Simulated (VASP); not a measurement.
**VASP on TiPb3: levels and jobs varied**

Aim: see what TiPb3 gives as the level of theory, the job and the settings change. The steps: relaxation of the start cell, second relaxation, reference run, total energy, forces and stress (r2SCAN, cell compressed), changed input, relaxing cell and atoms (r2SCAN, through ASE), self-consistent run (PBE + SOC, through ASE) and self-consistent run (PBE, atoms displaced, through ASE), changed input. The cell is invented: it takes the structure of COD entry 1537623, Pb (space group 194 there), with some of its atoms replaced by other elements, volume scaled by an estimate. It may not be a known or stable phase. Left out of this account: 1 further run (bands with r2SCAN + SOC: it ended without a result to show).

Method: PBE; plane waves and PAW (Pb_d, Ti_sv), in the first sound run; inputs show where later runs differ, in VASP 6.6.1.

This is a report of a sequence of runs, with most program output left out.

## 1. The starting structure

Before any relaxation, the start is as follows. The structure is hexagonal, space group P-6m2 (No. 187). The conventional cell has a = 3.356 Å, b = 3.356 Å, c = 10.781 Å, α = 90.00°, β = 90.00°, γ = 120.00°. Nearest to Pb lie 12 Pb at 3.32 to 3.36 Å. Nearest to Pb lie 3 Ti at 3.32 Å and 9 Pb at 3.32 to 3.36 Å. Nearest to Ti lie 6 Pb at 3.32 Å and 6 Ti at 3.36 Å. It derives from Pb. it takes the structure of COD entry 1537623, Pb (space group 194 there), with some of its atoms replaced by other elements, volume scaled by an estimate. Farther neighbours are not listed.

Coordinates:

```cif
data_structure
_symmetry_space_group_name_H-M 'P-6m2'
_symmetry_Int_Tables_number 187
_cell_length_a 3.3558
_cell_length_b 3.3558
_cell_length_c 10.7808
_cell_angle_alpha 90.000
_cell_angle_beta 90.000
_cell_angle_gamma 120.000
_cell_volume 105.14
loop_
_atom_site_label
_atom_site_type_symbol
_atom_site_symmetry_multiplicity
_atom_site_Wyckoff_symbol
_atom_site_fract_x
_atom_site_fract_y
_atom_site_fract_z
_atom_site_occupancy
Pb1 Pb 1 a 0.00000 0.00000 0.00000 1
Pb2 Pb 2 h 0.33333 0.66667 0.75000 1
Ti1 Ti 1 b 0.00000 0.00000 0.50000 1
```

## 2. Relaxation of the start cell

The start need not lie at this functional's minimum. ISIF = 3 frees volume, shape and positions, and EDIFFG sets the threshold on forces and stress at which the search stops. PBE, the usual starting point, adds the gradient of the density.

Input file INCAR:

```
SYSTEM = TiPb3
PREC = Accurate
ENCUT = 400
EDIFF = 1E-06
NELM = 100
ISMEAR = -1
SIGMA = 0.05
LREAL = .FALSE.
ALGO = Normal
GGA = PE
LORBIT = 11
LWAVE = .FALSE.
LCHARG = .FALSE.
KPAR = 2
IBRION = 2
NSW = 60
ISIF = 3
EDIFFG = -0.01
```

Input file POSCAR:

```
TiPb3
1.0
    3.3557510000      0.0000000000      0.0000000000
   -1.6778760000      2.9061660000      0.0000000000
    0.0000000000      0.0000000000     10.7808330000
Pb Ti
3 1
Direct
    0.0000000000      0.0000000000      0.0000000000
    0.3333333300      0.6666666700      0.7500000000
    0.3333333300      0.6666666700      0.2500000000
    0.0000000000      0.0000000000      0.5000000000
```

Input file KPOINTS:

```
Automatic mesh
0
Gamma
7 7 2
0 0 0
```

PAW data sets: Pb_d and Ti_sv (PBE family, release 64).

Run with:

```console
> mpirun -np 2 vasp_std
```

It took 78 s on 2 MPI ranks of Intel Xeon 6975P-C (Granite Rapids), shared host; peak memory 0.4 GiB; 2.6 min of CPU time.

The k-mesh is coarse for a metal. The run keeps the 12 symmetry operations of its start, so it cannot find a distortion of lower symmetry.

Relaxation path:

```csv
step,energy less that of the first step (eV),largest force (eV/Å),pressure (GPa),volume (Å³)
1,0.0000,1.4739,1.94,105.14
2,-0.1900,1.0662,-1.21,110.05
3,-0.2426,0.8052,-3.19,114.28
4,-0.3870,0.5974,-2.08,111.23
5,-0.4923,0.0015,1.07,105.50
6,-0.4943,0.1021,0.54,106.27
7,-0.4944,0.0825,0.61,106.11
8,-0.4983,0.0195,0.27,106.96
9,-0.4988,0.0100,0.08,107.37
10,-0.4988,0.0120,0.08,107.39
11,-0.4990,0.0006,0.03,107.53
12,-0.4989,0.0154,-0.10,107.70
13,-0.4990,0.0075,-0.05,107.62
14,-0.4990,0.0054,-0.04,107.60
15,-0.4990,0.0080,-0.02,107.53
```

```csv
"conventional cell, symmetrised",before,after,change
a (Å),3.356,3.397,+1.2 %
b (Å),3.356,3.397,+1.2 %
c (Å),10.781,10.762,-0.2 %
volume (Å³/atom),26.28,26.88,+2.3 %
```

The atoms that moved most (Å, as changes of fractional coordinates times the final cell):

```csv
atom,dx,dy,dz,length
Pb2,0.000,0.000,-0.328,0.328
Pb3,0.000,0.000,0.328,0.328
```

Final coordinates:

```xyz
4
Lattice="3.3968 0.0000 0.0000 -1.6984 2.9417 0.0000 0.0000 0.0000 10.7616" Properties=species:S:1:pos:R:3 pbc="T T T"
Pb    0.0000    0.0000    0.0000
Pb    0.0000    1.9611    7.7431
Pb    0.0000    1.9611    3.0185
Ti    0.0000    0.0000    5.3808
```

This step gave:

* electrons: 54
* bands: 32
* irreducible k-points: 16
* symmetry operations: 12
* free energy (TOTEN): -17.84 eV
* energy at zero smearing: -17.82 eV
* Fermi energy: 7.498 eV
* pressure: -0.02039 GPa
* metallic: yes
* SCF cycles over all ionic steps: 137

It ends with a largest force of 0.008 eV/Å and a pressure of -0.02 GPa.

## 3. Second relaxation

The basis stayed that of the start cell while the cell moved. A rerun from the cell reached resets it; the error of the finite cutoff stays.

INCAR is that of step 2.

Input file POSCAR:

```
TiPb3
1.0
    3.3967984255     -0.0000000048      0.0000000000
   -1.6983997230      2.9417141268      0.0000000000
    0.0000000000      0.0000000000     10.7615851698
Pb Ti
3 1
Direct
    0.0000000000      0.0000000000      0.0000000000
    0.3333333300      0.6666666700      0.7195089383
    0.3333333300      0.6666666700      0.2804910617
    0.0000000000      0.0000000000      0.5000000000
```

KPOINTS is that of step 2.

Run with:

```console
> mpirun -np 2 vasp_std
```

Wall time 7.8 s (2 MPI ranks); peak memory 0.39 GiB.

Little changed from the start: no atom moved by 0.005 Å and no cell edge by 0.1 %.

This step gave:

- pressure: 0.05495 GPa
- SCF cycles over all ionic steps: 14

It ends with a largest force of 0.008 eV/Å and a pressure of 0.05 GPa. The volume moved by under 0.01 %: the run met its threshold at the first step.

## 4. Reference run

A single point writes out density, ELF and potential.

INCAR, as its differences from that of step 3:

```diff
@@ -12,7 +12,5 @@
 LWAVE = .FALSE.
-LCHARG = .FALSE.
-KPAR = 2
-IBRION = 2
-NSW = 60
-ISIF = 3
-EDIFFG = -0.01
+LCHARG = .TRUE.
+ISIF = 2
+LELF = .TRUE.
+LVHAR = .TRUE.
```

POSCAR is that of step 3.

KPOINTS is that of step 3.

Run with:

```console
> mpirun -np 2 vasp_std
```

The job ended after 8.4 s (2 MPI ranks; peak memory 0.31 GiB; 16 s of CPU time).

This step gave:

```
SCF cycles : 14
```

Electrostatic potential energy in the ac plane at fractional y = 0.000, with atoms of Pb and Ti within 0.2 Å of it. With pseudopotentials it is smooth inside the atoms' cores, unlike the true potential.

Values in eV, 24 rows by 14 columns, each cell a mean:
```
-68 -67 -61 -40 -15  -3  -1   0  -1  -4 -19 -44 -63 -68
-46 -40 -28 -14  -4  -1   1   1   1  -1  -5 -16 -30 -42
 -7  -6  -3  -1   0   2   2   2   2   1   0  -2  -4  -6
  1   1   1   1   2   2   2   2   2   2   2   1   1   1
  2   2   2   1   0  -1  -2  -2  -1  -1   0   1   2   2
  2   2   1  -1  -2  -5  -9 -11  -9  -4  -2   0   1   2
  2   2   0  -1  -4 -10 -17 -19 -16  -9  -3  -1   1   2
  2   1   1  -1  -2  -6  -9 -11  -9  -5  -2  -1   1   1
  0   0   0   0  -1  -1  -1  -2  -1  -1   0   0   0   0
-11  -9  -6  -3  -1   0   1   1   1   0  -1  -3  -6 -10
-47 -42 -31 -16  -4  -1   1   2   1  -1  -6 -18 -33 -44
-67 -63 -51 -32 -10  -2   1   1   0  -3 -14 -35 -54 -64
-62 -57 -45 -26  -8  -1   1   2   1  -2 -11 -29 -48 -59
-30 -26 -17  -8  -2   0   1   2   1   0  -3  -9 -19 -27
 -4  -3  -2  -1   0   0   0   0   0   0   0  -1  -2  -3
  1   1   1   0  -1  -2  -4  -4  -3  -2  -1   0   1   1
  2   2   0  -1  -3  -9 -14 -16 -14  -7  -3  -1   1   2
  2   2   0  -1  -3  -9 -15 -17 -14  -7  -3  -1   1   2
  2   2   1   0  -1  -3  -5  -5  -4  -2  -1   0   1   2
  2   2   2   2   1   1   0   0   0   1   1   2   2   2
 -1  -1   0   1   1   2   2   2   2   2   1   1   0  -1
-19 -16 -10  -5  -1   1   2   2   2   0  -2  -5 -11 -17
-62 -58 -46 -26  -8  -2   0   1   0  -3 -11 -29 -48 -59
-68 -68 -66 -48 -19  -4  -1   0  -1  -6 -24 -52 -67 -68
```
Columns run along a (3.4 Å; values clipped at the 3rd and 97th percentile), rows up along c (10.8 Å). Atoms in or near the plane, at fractional coordinates: Pb at (0.00, 0.00), Ti at (0.00, 0.50).

ELF in the ac plane at fractional y = 0.000, with atoms of Pb and Ti within 0.2 Å of it. It is the smooth field of the valence electrons, not physical close to the nuclei.

Ten even steps from '0' (0.10) to '9' (0.94), each cell a mean:
```
00134422112244310
33443221111223443
22221110000111222
00000111221110000
00011223333221100
11112233443322111
11122234444322211
22222233333322222
11122222222222211
11000122332210001
65310002332000135
99842001331002489
98631001331001368
33100012332100013
00001223333221000
22222222332222222
22222233443322222
11122234444322211
00112233333322110
00001122332211000
11110011111100111
33332111001112333
12344321111234432
41024432112344201
```
Columns run along a (3.4 Å), rows up along c (10.8 Å). Atoms in or near the plane, at fractional coordinates: Pb at (0.00, 0.00), Ti at (0.00, 0.50).

Valence density in the ac plane at fractional y = 0.000, with atoms of Pb and Ti within 0.2 Å of it. It is the smooth field of the valence electrons, not physical close to the nuclei.

Ten steps, logarithmic in the rise over the least value, from '_' (0 e/Å³) to '@' (13 e/Å³), each cell a mean:
```
%%%%##**++--::..____..::--++**##%%
**++++==::....________....::==++++
::::......________________......::
__________________________________
____________............__________
________....::::----::::....______
______....::::--------::::....____
______......::::----::::......____
________....................______
--::::....________________....::::
####**==::..____________..::==**##
@@@@%%**==::..________..::==**%%@@
@@%%##**--....________....--**##%%
++++==::....____________....::==++
..................................
______........::::::::........____
______....::::--------::::....____
______....::::--------::::....____
__________....::::::::....________
________________....______________
..________________________________
==----::....____________....::----
####**++==::..________..::==++**##
%%%%##**++--::..____..::--++**##%%
```
Columns run along a (3.4 Å), rows up along c (10.8 Å). Atoms in or near the plane, at fractional coordinates: Pb at (0.00, 0.00), Ti at (0.00, 0.50).

In this run the pressure is 0.05 GPa, small enough to go on.

## 5. Total energy, forces and stress (r2SCAN, cell compressed), changed input

This step: r2SCAN, spin-polarised from a ferromagnetic start; plane waves and PAW (Pb_d, Ti_sv); invented cell (VASP 6.6.1).

This run is made with a changed input; what comes of it follows.

Input file INCAR:

```
SYSTEM = TiPb3
PREC = Accurate
ENCUT = 400
EDIFF = 1E-06
NELM = 3
ISMEAR = -1
SIGMA = 0.02
LREAL = .FALSE.
ALGO = Normal
METAGGA = R2SCAN
LASPH = .TRUE.
ISPIN = 2
MAGMOM = 0 0 0 1
LMAXMIX = 4
LORBIT = 11
LWAVE = .FALSE.
LCHARG = .FALSE.
KPAR = 2
ISIF = 2
```

Input file POSCAR:

```
TiPb3
1.0
    3.3036881936     -0.0000000047      0.0000000000
   -1.6518445930      2.8610782897      0.0000000000
    0.0000000000      0.0000000000     10.4665974886
Pb Ti
3 1
Direct
    0.0000000000      0.0000000000      0.0000000000
    0.3333333300      0.6666666700      0.7195089383
    0.3333333300      0.6666666700      0.2804910617
    0.0000000000      0.0000000000      0.5000000000
```

KPOINTS is that of step 4.

Run with:

```console
> mpirun -np 2 vasp_std
```

The job ended after 15 s (2 MPI ranks; peak memory 0.48 GiB).

The electronic loop ended without reaching EDIFF, so its numbers are not used.

The fault in the input: too few electronic steps (NELM = "3"). Raise NELM, or leave it at its default of 60.

## 6. Relaxing cell and atoms (r2SCAN, through ASE)

This step: r2SCAN, spin-polarised from a ferromagnetic start; plane waves and PAW (Pb_d, Ti_pv); invented cell (VASP 6.6.1).

The start need not lie at this functional's minimum. ISIF = 3 frees volume, shape and positions, and EDIFFG sets the threshold on forces and stress at which the search stops.

Input file run.py:

```python
import numpy as np
from ase.calculators.vasp import Vasp
from ase.io import read

atoms = read('TiPb3.cif')

calc = Vasp(
    xc='r2scan',
    pp='PBE',
    prec='Accurate',
    encut=400,
    ediff=1e-06,
    nelm=100,
    ismear=0,
    sigma=0.05,
    lreal=False,
    algo='Normal',
    lasph=True,
    ispin=2,
    lmaxmix=4,
    lorbit=11,
    lwave=False,
    lcharg=False,
    kpar=2,
    ibrion=2,
    nsw=60,
    isif=3,
    ediffg=-0.01,
    pp_version='64',
    setups={'Pb': '_d', 'Ti': '_pv'},
    kpts=(7, 7, 2),
    gamma=True,
    txt='vasp.out',
    magmom=[0.0, 0.0, 0.0, -0.28],
)
atoms.calc = calc

print("energy (eV):", round(atoms.get_potential_energy(), 6))
print("Fermi level (eV):", round(calc.get_fermi_level(), 4))
print("forces (eV/A):")
print(np.round(atoms.get_forces(), 4))
print("stress (GPa, Voigt, tension positive):", np.round(atoms.get_stress() * 160.21766, 3))
print("magnetic moment (muB):", round(atoms.get_magnetic_moment(), 3))
print("cell (A, degrees):", np.round(atoms.cell.cellpar(), 4))
print("volume (A^3):", round(atoms.get_volume(), 4))
print("positions:")
print(np.round(atoms.get_scaled_positions(), 5))
```

Input file TiPb3.cif:

```cif
data_TiPb3
_cell_length_a 3.39679843
_cell_length_b 3.39679903
_cell_length_c 10.76158517
_cell_angle_alpha 90.00000000
_cell_angle_beta 90.00000000
_cell_angle_gamma 120.00000417
_space_group_name_H-M_alt 'P1'
_space_group_name_Hall 'P 1'
_space_group_IT_number 1
loop_
_space_group_symop_operation_xyz
'x,y,z'
loop_
_atom_site_label
_atom_site_type_symbol
_atom_site_symmetry_multiplicity
_atom_site_Wyckoff_symbol
_atom_site_fract_x
_atom_site_fract_y
_atom_site_fract_z
_atom_site_occupancy
Pb1 Pb 1 a 0.0000000000 0.0000000000 0.0000000000 1
Pb2 Pb 1 a 0.3333333300 0.6666666700 0.7195089383 1
Pb3 Pb 1 a 0.3333333300 0.6666666700 0.2804910617 1
Ti1 Ti 1 a 0.0000000000 0.0000000000 0.5000000000 1
```

PAW data sets: Pb_d and Ti_pv (PBE family, release 64).

Run with:

```console
> export ASE_VASP_COMMAND="mpirun -np 2 vasp_std"
> python run.py
```

It took 10 min on 2 MPI ranks; peak memory 0.53 GiB.

The run was stopped at its time limit, by a STOPCAR file.

By then 8 ionic steps had been finished.

More ranks or a longer limit would be the way on, or going on from the last geometry.

## 7. Self-consistent run (PBE + SOC, through ASE)

This step: PBE, spin-orbit coupling, spin-polarised from a ferromagnetic start; plane waves and PAW (Pb_d, Ti_sv); invented cell (VASP 6.6.1).

A single point gives energy, forces and stress at these settings. Spin-orbit coupling needs spinors and the noncollinear program, where each band holds one electron.

Input file run.py:

```python
import numpy as np
from ase.calculators.vasp import Vasp
from ase.io import read
from ase.dft.bandgap import bandgap

atoms = read('TiPb3.cif')

calc = Vasp(
    xc='pbe',
    pp='PBE',
    prec='Accurate',
    encut=400,
    ediff=1e-06,
    nelm=100,
    ismear=1,
    sigma=0.1,
    lreal=False,
    algo='Normal',
    lnoncollinear=True,
    nbands=66,
    gga_compat=False,
    lasph=True,
    lsorbit=True,
    lorbmom=True,
    isym=-1,
    lmaxmix=4,
    lorbit=11,
    lwave=False,
    lcharg=False,
    kpar=2,
    isif=2,
    pp_version='64',
    setups={'Pb': '_d', 'Ti': '_sv'},
    kpts=(5, 5, 2),
    gamma=True,
    txt='vasp.out',
    custom={'MAGMOM': '0 0 0 0 0 0 0 0 0 0 0 1'},
)
atoms.calc = calc

print("energy (eV):", round(atoms.get_potential_energy(), 6))
print("Fermi level (eV):", round(calc.get_fermi_level(), 4))
print("forces (eV/A):")
print(np.round(atoms.get_forces(), 4))
print("stress (GPa, Voigt, tension positive):", np.round(atoms.get_stress() * 160.21766, 3))
gap, p1, p2 = bandgap(calc, direct=False)
print("gap on the mesh (eV):", round(gap, 4))
```

TiPb3.cif is that of step 6.

PAW data sets: Pb_d and Ti_sv (PBE family, release 64).

Run with:

```console
> export ASE_VASP_COMMAND="mpirun -np 2 vasp_ncl"
> python run.py
```

Elapsed: 2.9 min, on 2 MPI ranks; peak memory 1.1 GiB; 5.7 min of CPU time.

LASPH is switched on together with spin-orbit coupling, so the change from the scalar run holds both.

This step gave:

- SCF cycles: 23
- bands: 66
- irreducible k-points: 50
- free energy (TOTEN): -19.44 eV
- energy at zero smearing: -19.44 eV
- Fermi energy: 7.432 eV
- pressure: 0.3278 GPa
- moment of the cell, from the last line of the log: 2.35e-5, 5.00e-4, 0.6714 μB

Spin moment in the PAW sphere by atom:

```csv
atom,x (μB),y (μB),z (μB),size
Pb1,0.000,0.000,-0.016,0.016
Pb2,0.000,0.000,-0.008,0.008
Pb3,0.000,0.000,-0.008,0.008
Ti4,0.000,0.000,0.556,0.556
```

Orbital moment by atom:

```csv
atom,x (μB),y (μB),z (μB),size
Pb1,0.0000,0.0000,-0.0050,0.0050
Pb2,0.0000,0.0000,0.0020,0.0020
Pb3,0.0000,0.0000,0.0020,0.0020
Ti4,0.0000,0.0000,-0.0080,0.0080
```

On-site spin-orbit energy by atom:

```csv
atom,on-site spin-orbit energy (eV)
Pb1,-1.16
Pb2,-1.11
Pb3,-1.11
Ti4,-0.01
```

At these settings, which differ from those of the relaxation, the cell is under a pressure of 0.3 GPa.

## 8. Self-consistent run (PBE, atoms displaced, through ASE), changed input

This step: PBE, spin-polarised from a ferromagnetic start; plane waves and PAW (Pb, Ti); invented cell (VASP 6.6.1).

A single point gives energy, forces and stress at these settings. Some settings are moved from the usual, to see what they do.

Input file run.py:

```python
import numpy as np
from ase.calculators.vasp import Vasp
from ase import Atoms
from ase.dft.bandgap import bandgap

atoms = Atoms(['Pb', 'Pb', 'Pb', 'Ti'],
              cell=[[3.39679843, -0.0, 0.0], [-1.69839972, 2.94171413, 0.0], [0.0, 0.0, 10.76158517]],
              scaled_positions=[[0.018885, -0.004246, 0.003453], [0.328, 0.673929, 0.719676], [0.342255, 0.671116, 0.274968], [-0.022644, -0.031075, 0.505042]],
              pbc=True)

calc = Vasp(
    xc='pbe',
    pp='PBE',
    prec='Accurate',
    encut=400,
    ediff=1e-06,
    nelm=100,
    ismear=-1,
    sigma=0.1,
    lreal=False,
    algo='VeryFast',
    ispin=2,
    lmaxmix=4,
    lorbit=11,
    lwave=False,
    lcharg=False,
    kpar=2,
    isif=2,
    nbands=12,
    pp_version='64',
    setups={'Pb': '', 'Ti': ''},
    kpts=(7, 7, 2),
    gamma=True,
    txt='vasp.out',
    magmom=[0.0, 0.0, 0.0, 1.0],
)
atoms.calc = calc

print("energy (eV):", round(atoms.get_potential_energy(), 6))
print("Fermi level (eV):", round(calc.get_fermi_level(), 4))
print("forces (eV/A):")
print(np.round(atoms.get_forces(), 4))
print("stress (GPa, Voigt, tension positive):", np.round(atoms.get_stress() * 160.21766, 3))
print("magnetic moment (muB):", round(atoms.get_magnetic_moment(), 3))
gap, p1, p2 = bandgap(calc, direct=False)
print("gap on the mesh (eV):", round(gap, 4))
```

Potentials, in the order of the species: Pb and Ti (PBE family, release 64).

Run with:

```console
> export ASE_VASP_COMMAND="mpirun -np 2 vasp_std"
> python run.py
```

Elapsed: 43 s, on 2 MPI ranks; peak memory 0.52 GiB.

ALGO acts on the way to self-consistency or on speed; a fully converged result doesn't depend on them, though slow mixing can meet EDIFF with the stress still off. The data sets Pb and Ti keep the semicore shell frozen, which is cheaper and a little less accurate.

This step gave:

- SCF cycles: 34
- electrons: 16
- bands: 12
- symmetry operations: 1
- free energy (TOTEN): -17.80 eV
- energy at zero smearing: -17.73 eV
- Fermi energy: 4.707 eV
- pressure: -0.03894 GPa
- moment of the cell, from the last line of the log: 0.0062 μB

Spin moment in the PAW sphere by atom:

```csv
atom,spin moment in the PAW sphere (μB)
Pb1,0.0000
Pb2,0.0000
Pb3,0.0000
Ti4,0.0060
```

Force by atom:

```csv
atom,x (eV/Å),y (eV/Å),z (eV/Å),size
Pb1,0.015,0.016,-0.173,0.174
Pb2,0.008,-0.048,0.165,0.172
Pb3,-0.016,-0.029,0.469,0.470
Ti4,-0.007,0.061,-0.460,0.464
```

The pressure is -0.04 GPa and the largest force 0.470 eV/Å, so the cell is not at a minimum at these settings.

## 9. Outcome

| Property | Result |
| --- | --- |
| relaxed volume (PBE, 7×7×2 mesh) | 26.88 Å³/atom |
| relaxed conventional cell a, b, c (PBE, 7×7×2 mesh) | 3.397, 3.397, 10.762 Å; angles 90.0, 90.0, 120.0° |
| space group after relaxing, within 0.02 Å (held by the run) (PBE, 7×7×2 mesh) | P-6m2 (No. 187) |
| pressure (PBE, 7×7×2 mesh) | 0.0549 GPa |
| pressure (PBE + SOC, 5×5×2 mesh, ferromagnetic start) | 0.328 GPa (xx, yy, zz: 0.98, 0.98, -0.98) |
| largest site moment (PBE + SOC, 5×5×2 mesh, ferromagnetic start) | 0.556 μB on Ti4 |

**Reading.** Relaxation of the start cell: The cell grew by 2.3 % in volume. First to last step the energy falls by 0.499 eV; the largest move, 0.33 Å, is that of Pb2 and 1 other atom alike. Self-consistent run (PBE + SOC, through ASE): Of the spin moment in the PAW sphere by atom, the largest in size is 0.556 μB, on Ti4. Self-consistent run (PBE + SOC, through ASE): Of the orbital moment by atom, the largest in size is 0.0080 μB, on Ti4. Self-consistent run (PBE + SOC, through ASE): Of the on-site spin-orbit energy by atom, the largest in size is -1.16 eV, on Pb1; means by element: Pb -1.12, Ti -0.01. Self-consistent run (PBE, atoms displaced, through ASE), changed input: Of the spin moment in the PAW sphere by atom, the largest in size is 0.0060 μB, on Ti4. The k-sampling is coarse for a metal, so the Fermi level, moments, pressures and the shape of the cell carry errors. No search among competing phases was made. All values are for a static lattice at zero temperature.

[Lines on the potential files, build, host, timing and source positions are cut from VASP's logs without a mark.]

[Logs are printed without paths, hosts, clocks, repeated set-up lines and the standing remarks that a program may print on its own settings, such as how far it seeks lower states.]

[Hosts, paths, dates, database ids (printed as entryN), source tags and the programs' standing remarks are cut or masked in the printed files.]

[A measured line is paired with the nearest computed mode of its activity, which favours agreement.]

[In band tables of VASP the shares of atoms and orbitals are scaled to a sum of 1 inside the atoms' spheres.]
